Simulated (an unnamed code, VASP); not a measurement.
**SiS2: VASP beside the unnamed code**

Aim: how closely do two programs agree when they are given the same cell, functional and k mesh? Of the first pair: The structure shown is the start of the unnamed-code relaxation below; VASP solves that cell, so the two are compared at the walk's first step.

Calculated with the unnamed code; plane waves, with VASP 6.6.1 beside it; LDA.

## (1) Starting point

The cell holds 3 atoms: 2 S and 1 Si. Its edges and angles: a = 3.402 Å, b = 3.402 Å, c = 29.282 Å, α = 90.0°, β = 90.0°, γ = 90.0°. Vacuum lies along c. The height across the vacuum is the one that the program set for its solve, not the one typed.

## (2) the unnamed code: relaxation, LDA

The unnamed code runs on its default PAW (the set named soft_2) files.

The two programs are compared at the cell with which this relaxation starts, whose forces are those of its first step.

The input, input.yaml:

```yaml
crystal:
  lattice:
    - [3.40175097, 0.0, 0.0]
    - [0.0, 3.40175097, 0.0]
    - [0.0, 0.0, 18.80997154]
  atoms:
    - { symbol: S, position: [0.0, 0.0, 0.57286028] }
    - { symbol: S, position: [0.5, 0.5, 0.42713972] }
    - { symbol: Si, position: [0.0, 0.5, 0.5] }
  periodic: [true, true, false]
kpoints:
  mp_grid: { grid: [7, 7, 1] }
scf:
  occupations: { method: fermi_dirac, width: 0.05 }
hamiltonian:
  xc: lda
output:
  forces: true
  stress: true
relax:
  f_tol: 0.02
  max_steps: 50
  cell: {}
```

Run with:

```bash
$ dft run input.yaml --threads 1 --pin off --max-ram 4096MiB --backend cpu --events-out ev --progress --plain --runs-dir out
```

Numbers of over 12 decimals in the logs are rounded to 6 here.

The program printed:

```text
Warning: crystal.periodic: the lattice vector that does not repeat stood 0.000° off the slab's normal, 18.810 Å along it as the deck builds it. The run solves the slab on a vector along the normal, 29.282 Å long, with every atom where it was (on the deck's vector they left 16.07 Å outside them, and the widest stretch free of ions among them is 1.37 Å). A fractional position that the run reports is one of the run's ce [...]
crystal.periodic: the lattice vector that does not repeat stood 0.000° off the slab's normal, 18.810 Å along it as the deck builds it. The run solves the slab on a vector along the normal, 29.282 Å long, with every atom where it was (on the deck's vector they left 16.07 Å outside them, and the widest stretch free of ions among them is 1.37 Å). A fractional position that the run reports is one of the run's cell, which [...]
Engine: dft, aarch64-unknown-linux-gnu
Pseudopotentials: kind: paw
Pseudopotential: S, paw, valence charge 6, recommended cutoff 420 eV (normal), S.paw
Pseudopotential: Si, paw, valence charge 4, recommended cutoff 420 eV (normal), Si.paw
Functional definition: SPW92
  exchange = slater_x
  correlation = pw_c
Crystal: 3 atoms, lattice volume = 338.849 Å³
Basis set: ecut = 420 eV, 6613 PW (Γ)
Bands: 12, of which v1, the nominal top of the filled ones, is band 8 counted from 1 (7 counted from 0)
Symmetry: 8 space group operations
Space group: P-4m2 (ITA 115), of the structure as read, at distance tolerance 7.0e-5 Å
k-points: 10 of 49
Non-local potential: S, projectors of the file, l = 0: 2, l = 1: 2, l = 2: 2
Non-local potential: Si, projectors of the file, l = 0: 2, l = 1: 2, l = 2: 2
PAW form: soft (Blöchl's): semilocal exchange-correlation on the pseudo side does not see the compensation charge
PAW frozen core: S, regenerated for the run's functional, and the local potential with it (the file was generated under x = pbe(κ = 0.804, μ = 0.219515), c = pbe(β = 0.066725))
PAW frozen core: Si, regenerated for the run's functional, and the local potential with it (the file was generated under x = pbe(κ = 0.804, μ = 0.219515), c = pbe(β = 0.066725))
PAW one-centre angular grid: S, 110 points (default); XC on 64 Gauss nodes
PAW one-centre angular grid: Si, 110 points (default); XC on 64 Gauss nodes
Initial density: superposition of atomic densities (neutral atoms: chi_scale 0, normalization atom), corrected by the library's trained network
Initial wavefunctions: pseudopotential atomic-orbital guess
Functional: x = slater, c = lda
SCF iter   1: F=—  HF=-2349.311128 eV  |F-HF|=—  |Δ(HF+E_count)|=         —  Δρ=2.26e-3  dr2=1.43e-2  ethr=1.77e-3  ⟨swp⟩=12.0  Hψ=1353  notcnv=0
preconditioner: auto → none  [insulator: Δε(μ)=1.510 eV  Ē_g=10.049 eV  σ=0.050 eV  W_gap=1.00  n_scr=14 (ndim 8)  ℏωp=8.1 eV  f_vac=0.769  D(μ)=0.00/eV (n_scr^D=0)  ε∞_Penn≈1.6]
[...]
Crystal: 3 atoms, lattice volume = 329.139 Å³
Basis set: ecut = 420 eV, 6481 PW (Γ)
Initial density: handed on by an earlier stage of this run
Initial wavefunctions: those handed on with the density
iter 1 solved again at ethr=5.68e-5 eV; its pass at ethr=3.10e-3 eV (dr2=9.09e-3 eV) is discarded
SCF iter   1: F=—  HF=-2349.369358 eV  |F-HF|=—  |Δ(HF+E_count)|=         —  Δρ=1.19e-3  dr2=9.56e-3  ethr=5.68e-5  ⟨swp⟩=2.0  Hψ=1267  notcnv=0
preconditioner: auto → none  [insulator: Δε(μ)=1.555 eV  Ē_g=10.283 eV  σ=0.050 eV  W_gap=1.00  n_scr=14 (ndim 8)  ℏωp=8.2 eV  f_vac=0.767  D(μ)=0.00/eV (n_scr^D=0)  ε∞_Penn≈1.6]
SCF iter   2: F=—  HF=-2349.367051 eV  |F-HF|=—  |Δ(HF+E_count)|=   2.31e-3  Δρ=5.38e-4  dr2=3.23e-3  ethr=5.68e-5  ⟨swp⟩=2.9  Hψ=227  notcnv=0
SCF iter   3: F=—  HF=-2349.366277 eV  |F-HF|=—  |Δ(HF+E_count)|=   7.74e-4  Δρ=2.62e-4  dr2=2.58e-4  ethr=2.02e-5  ⟨swp⟩=2.3  Hψ=186  notcnv=0
SCF iter   4: F=—  HF=-2349.366183 eV  |F-HF|=—  |Δ(HF+E_count)|=   9.43e-5  Δρ=8.16e-5  dr2=1.43e-5  ethr=1.61e-6  ⟨swp⟩=3.3  Hψ=237  notcnv=0
SCF iter   5: F=—  HF=-2349.366180 eV  |F-HF|=—  |Δ(HF+E_count)|=   3.03e-6  Δρ=1.78e-5  dr2=6.45e-7  ethr=8.91e-8  ⟨swp⟩=2.6  Hψ=201  notcnv=0
SCF iter   6: F=-2349.366180 eV  HF=-2349.366180 eV  |F-HF|=4.24e-10  |Δ(HF+E_count)|=   1.00e-8  Δρ=2.50e-6  dr2=1.00e-8  ethr=1.87e-9  ⟨swp⟩=6.3  Hψ=556  notcnv=0
SCF 2 converged in 6 iterations: F = -2349.366180 eV  dr2 = 1.00e-8
relax step   2: F+E_penalty+E_count = -2349.36618010 eV  Δ(F+E_penalty+E_count) = -5.903e-2 eV  max|allowed force component| = 2.421e-1 eV/Å  Δτ_max = 0.0164 Å  P = -1.229 N/m  Ω = 329.139 Å³  energy of the carried Pulay correction = +2.320e-4 eV  fix = [c, alpha, beta]  reactions: c -0.000 N/m  (6 SCF iters, dr2 threshold 3.00e-7 eV, accepted)
[...]
relax step   3: F+E_penalty+E_count = -2349.37627630 eV  Δ(F+E_penalty+E_count) = -1.010e-2 eV  max|allowed force component| = 7.742e-3 eV/Å  Δτ_max = 0.0051 Å  P = +0.197 N/m  Ω = 321.459 Å³  energy of the carried Pulay correction = +4.203e-4 eV  fix = [c, alpha, beta]  reactions: c +0.000 N/m  (6 SCF iters, dr2 threshold 3.00e-7 eV, accepted)
[...]
relax step   4: F+E_penalty+E_count = -2349.37646396 eV  Δ(F+E_penalty+E_count) = -1.877e-4 eV  max|allowed force component| = 1.523e-2 eV/Å  Δτ_max = 0.0026 Å  P = -0.018 N/m  Ω = 322.957 Å³  energy of the carried Pulay correction = +3.833e-4 eV  fix = [c, alpha, beta]  reactions: c -0.000 N/m  (5 SCF iters, dr2 threshold 5.97e-8 eV, accepted)
[...]
relax step   5: F+E_penalty+E_count = -2349.37615344 eV  Δ(F+E_penalty+E_count) = +3.105e-4 eV  max|allowed force component| = 1.527e-2 eV/Å  Δτ_max = 0.0000 Å  P = -0.021 N/m  Ω = 322.957 Å³  fix = [c, alpha, beta]  reactions: c -0.000 N/m  stress off target by 2.13e-2 N/m on what of the cell is left free  SCF on the basis re-selected at this cell (its energy is not comparable with the rows above)  (6 SCF iters)
basis re-selected at this cell: Δ(F+E_penalty+E_count) = +3.105e-4 eV, ΔP = -0.004 N/m vs the last step (what re-selecting the basis moved, of the pressure what is left beyond the Pulay correction that the steps carried, after the strain that the cell walked since its last selection, with what the two solves' SCF thresholds leave and, on support functions, any second-order correction that the steps lacked; it is no m [...]
SCF converged after 6 iterations
Free energy (F): -2349.376153 eV
Harris-Foulkes:  -2349.376153 eV  (|F-HF|=2.73e-12)
Internal energy: -2349.376153 eV  (E = F + TS)
E sigma→0 (E₀):  -2349.376153 eV
Entropy (-TS):   -0.000000 eV (-0.000 meV/atom)
Fermi energy:    -4.858008 eV
--- Per-component energies (eV) ---
  E_band       = -189.744078
  E_kinetic    = 258.263019
  E_local      = -12547.499436  (includes V_loc(G=0)·N_el)
  E_nonlocal   = 84.931576
  E_hartree    = 6125.994150
  E_xc         = -247.922869
  E_vxc        = -223.433604  (∫ρ·V_xc dr)
  E_paw        = -1623.812745  (= ΣΔE_a)
  E_vpaw       = -13.993934  (= ΣTr[D̂ρ^β])
  E_aug_tail   = 0.000008  (compensation charges beyond the density's cutoff)
  E_ewald      = 5600.279419
  E_core_change = 0.390726  (= ΣΔE_core)
  E_smearing   = -0.000000  (= −TS)
  E_closure    = -0.000000  (closes the sum)
  Σ components = -2349.376153   (vs F -2349.376153, Δ=0.00e0)
--- Forces (eV/Å), atoms counted from 1 ---
  atom   1  S      0.00000000     0.00000000     0.01526927
  atom   2  S     -0.00000000     0.00000000    -0.01526927
  atom   3  Si    -0.00000000     0.00000000     0.00000000
  max |Σ_I F_I| component: 6.62e-23 eV/Å
--- 2D stress c σ (N/m, compression-positive) ---
       -0.021293       0.000000       0.000000
        0.000000      -0.021293       0.000000
        0.000000       0.000000      -0.000000
  P = ½ c Tr σ = -0.0213 N/m
--- Relaxed structure (4 steps of the walk, 4 accepted, 1 SCFs on fresh bases) ---
  F+E_penalty+E_count = -2349.37615344 eV   max|allowed force component| = 1.527e-2 eV/Å   (the final SCF, on the basis selected at the relaxed cell)
  cell:  # Å, volume = 322.9574 Å³
    - [3.321026, 0, 0]
    - [0, 3.321026, 0.0]
    - [0, 0.0, 29.281999]
  atoms:
    - { symbol: S, position: [0, 0, 0.367166] }
    - { symbol: S, position: [0.5, 0.5, 0.275207] }
    - { symbol: Si, position: [0, 0.5, 0.321187] }
```

It took 13 s on 1 thread of Arm Neoverse V2, shared host; peak memory 0.36 GiB.

## (3) VASP: single point, LDA, start cell, pair 1

The same cell, functional (in two slightly different forms), mesh and smearing now go to VASP, with its own data sets.

Lines of VASP's logs that name or quote its potential files are left out.

The input, INCAR:

```
SYSTEM = SiS2
PREC = Accurate
ENCUT = 400
EDIFF = 1E-06
NELM = 120
ISMEAR = -1
SIGMA = 0.05
LREAL = .FALSE.
ALGO = Normal
GGA = CA
NBANDS = 14
LORBIT = 11
LWAVE = .FALSE.
LCHARG = .FALSE.
ISIF = 2
LDIPOL = .TRUE.
IDIPOL = 3
DIPOL = 0.5 0.5 0.321
LVHAR = .TRUE.
LASPH = .TRUE.
GGA_COMPAT = .FALSE.
EFERMI = MIDGAP
NELMDL = -8
```

The input, POSCAR:

```
SiS2
1.0
    3.4017510000      0.0000000000      0.0000000000
    0.0000000000      3.4017510000      0.0000000000
    0.0000000000      0.0000000000     29.2819990000
S Si
2 1
Direct
    0.0000000000      0.0000000000      0.3679901089
    0.4999998530      0.4999998530      0.2743831116
    0.0000000000      0.4999998530      0.3211866102
```

The input, KPOINTS:

```
Automatic mesh
0
Gamma
7 7 1
0 0 0
```

Potentials, in the order of the species: S and Si (LDA family, release 64).

Run with:

```bash
$ mpirun -np 1 vasp_std
```

The program printed:

```text
[banner, memory and clock lines left out]
running    1 mpi-ranks, on    1 nodes
 distrk:  each k-point on    1 cores,    1 groups
 distr:  one band on    1 cores,    1 groups

 POSCAR found type information on POSCAR S Si
 POSCAR found :  2 types and       3 ions
 LDA part: xc-table for (Slater(with rela. corr.)+CA(PZ))
 , standard interpolation
 POSCAR, INCAR and KPOINTS ok, starting setup
 FFT: planning ... GRIDC
 FFT: planning ... GRID_SOFT
 FFT: planning ... GRID
 WAVECAR not read
 entering main loop
       N       E                     dE             d eps       ncg     rms          rms(c)
DAV:   1     0.112331683900E+03    0.11233E+03   -0.40918E+03   280   0.621E+02
DAV:   2    -0.204021121014E+01   -0.11437E+03   -0.10529E+03   530   0.131E+02
DAV:   3    -0.169728196771E+02   -0.14933E+02   -0.14711E+02   358   0.616E+01
DAV:   4    -0.174280119219E+02   -0.45519E+00   -0.45352E+00   384   0.131E+01
DAV:   5    -0.174426270732E+02   -0.14615E-01   -0.14603E-01   414   0.236E+00
DAV:   6    -0.174429984990E+02   -0.37143E-03   -0.37139E-03   388   0.348E-01
DAV:   7    -0.174430096282E+02   -0.11129E-04   -0.11128E-04   436   0.507E-02
DAV:   8    -0.174430098525E+02   -0.22423E-06   -0.22417E-06   306   0.569E-03    0.110E+01
DAV:   9    -0.170203262642E+02    0.42268E+00   -0.55052E-01   352   0.397E+00    0.692E+00
DAV:  10    -0.169468977385E+02    0.73429E-01   -0.39700E-01   376   0.333E+00    0.895E-01
DAV:  11    -0.169353746325E+02    0.11523E-01   -0.60282E-02   358   0.152E+00    0.916E-01
DAV:  12    -0.169353155981E+02    0.59034E-04   -0.37696E-03   400   0.393E-01    0.265E-01
DAV:  13    -0.169354696504E+02   -0.15405E-03   -0.52132E-04   364   0.154E-01    0.326E-01
DAV:  14    -0.169356528328E+02   -0.18318E-03   -0.33829E-04   370   0.110E-01    0.643E-02
[...]
DAV:  19    -0.169364206698E+02   -0.13819E-03   -0.23240E-05   352   0.187E-02    0.194E-02
DAV:  20    -0.169364289993E+02   -0.83295E-05   -0.97414E-07   330   0.584E-03    0.964E-03
DAV:  21    -0.169364636126E+02   -0.34613E-04   -0.21808E-06   328   0.787E-03    0.591E-03
DAV:  22    -0.169364706335E+02   -0.70209E-05   -0.19595E-07   314   0.286E-03    0.672E-03
DAV:  23    -0.169364806221E+02   -0.99886E-05   -0.52984E-07   296   0.322E-03    0.107E-03
DAV:  24    -0.169364839867E+02   -0.33646E-05   -0.22998E-07   308   0.258E-03    0.274E-03
DAV:  25    -0.169364872230E+02   -0.32363E-05   -0.83186E-08   272   0.151E-03    0.101E-03
DAV:  26    -0.169364880472E+02   -0.82421E-06   -0.33586E-08   302   0.102E-03
   1 F= -.16936488E+02 E0= -.16936488E+02  d E =-.153336E-07
```

(Part 1 of 2 ends here.)

[Lines on the potential files, build, host, timing and source positions are cut from VASP's logs without a mark.]

[Logs are printed without paths, hosts, clocks, repeated set-up lines and the standing remarks that a program may print on its own settings, such as how far it seeks lower states.]

[Hosts, paths, dates, database ids (printed as entryN), source tags and the programs' standing remarks are cut or masked in the printed files.]

[VASP runs that did not converge can be left out without a line of their own.]
